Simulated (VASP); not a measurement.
Input:

```
K2S
1.0
    0.00000     3.69476     3.69476
    3.69476     0.00000     3.69476
    3.69476     3.69476     0.00000
K S
2 1
Direct
  0.25000   0.25000   0.25000
  0.75000   0.75000   0.75000
  0.00000   0.00000   0.00000
```

Method: PBE GGA with D3 dispersion (zero damping), VASP's PBE PAW potentials (set 64) (plane waves; VASP 6.6.1). Numerical set-up: 520 eV cut-off, 5×5×5 Γ-centred mesh, Gaussian smearing of 0.050 eV, potentials K_sv S.

Give the energy at these volumes per atom, relative to the lowest: 31.70, 32.71, 33.72, 34.73, 35.74 Å³.

7.0, 1.5, 0.0, 1.9, 6.7 meV/atom. A third-order Birch-Murnaghan fit gives B0 = 18.2 GPa and B0′ = 4.8.

Measured: a 7.391 Å (computed value off by -0.0 %), as given by Syrotyuk et al., Condensed Matter Physics (2015), arXiv:1510.06546. The calculation is for a static lattice, while the measured a holds thermal and zero-point effects, which are part of the difference.

The compound is K2S in the antifluorite structure. It was relaxed first.
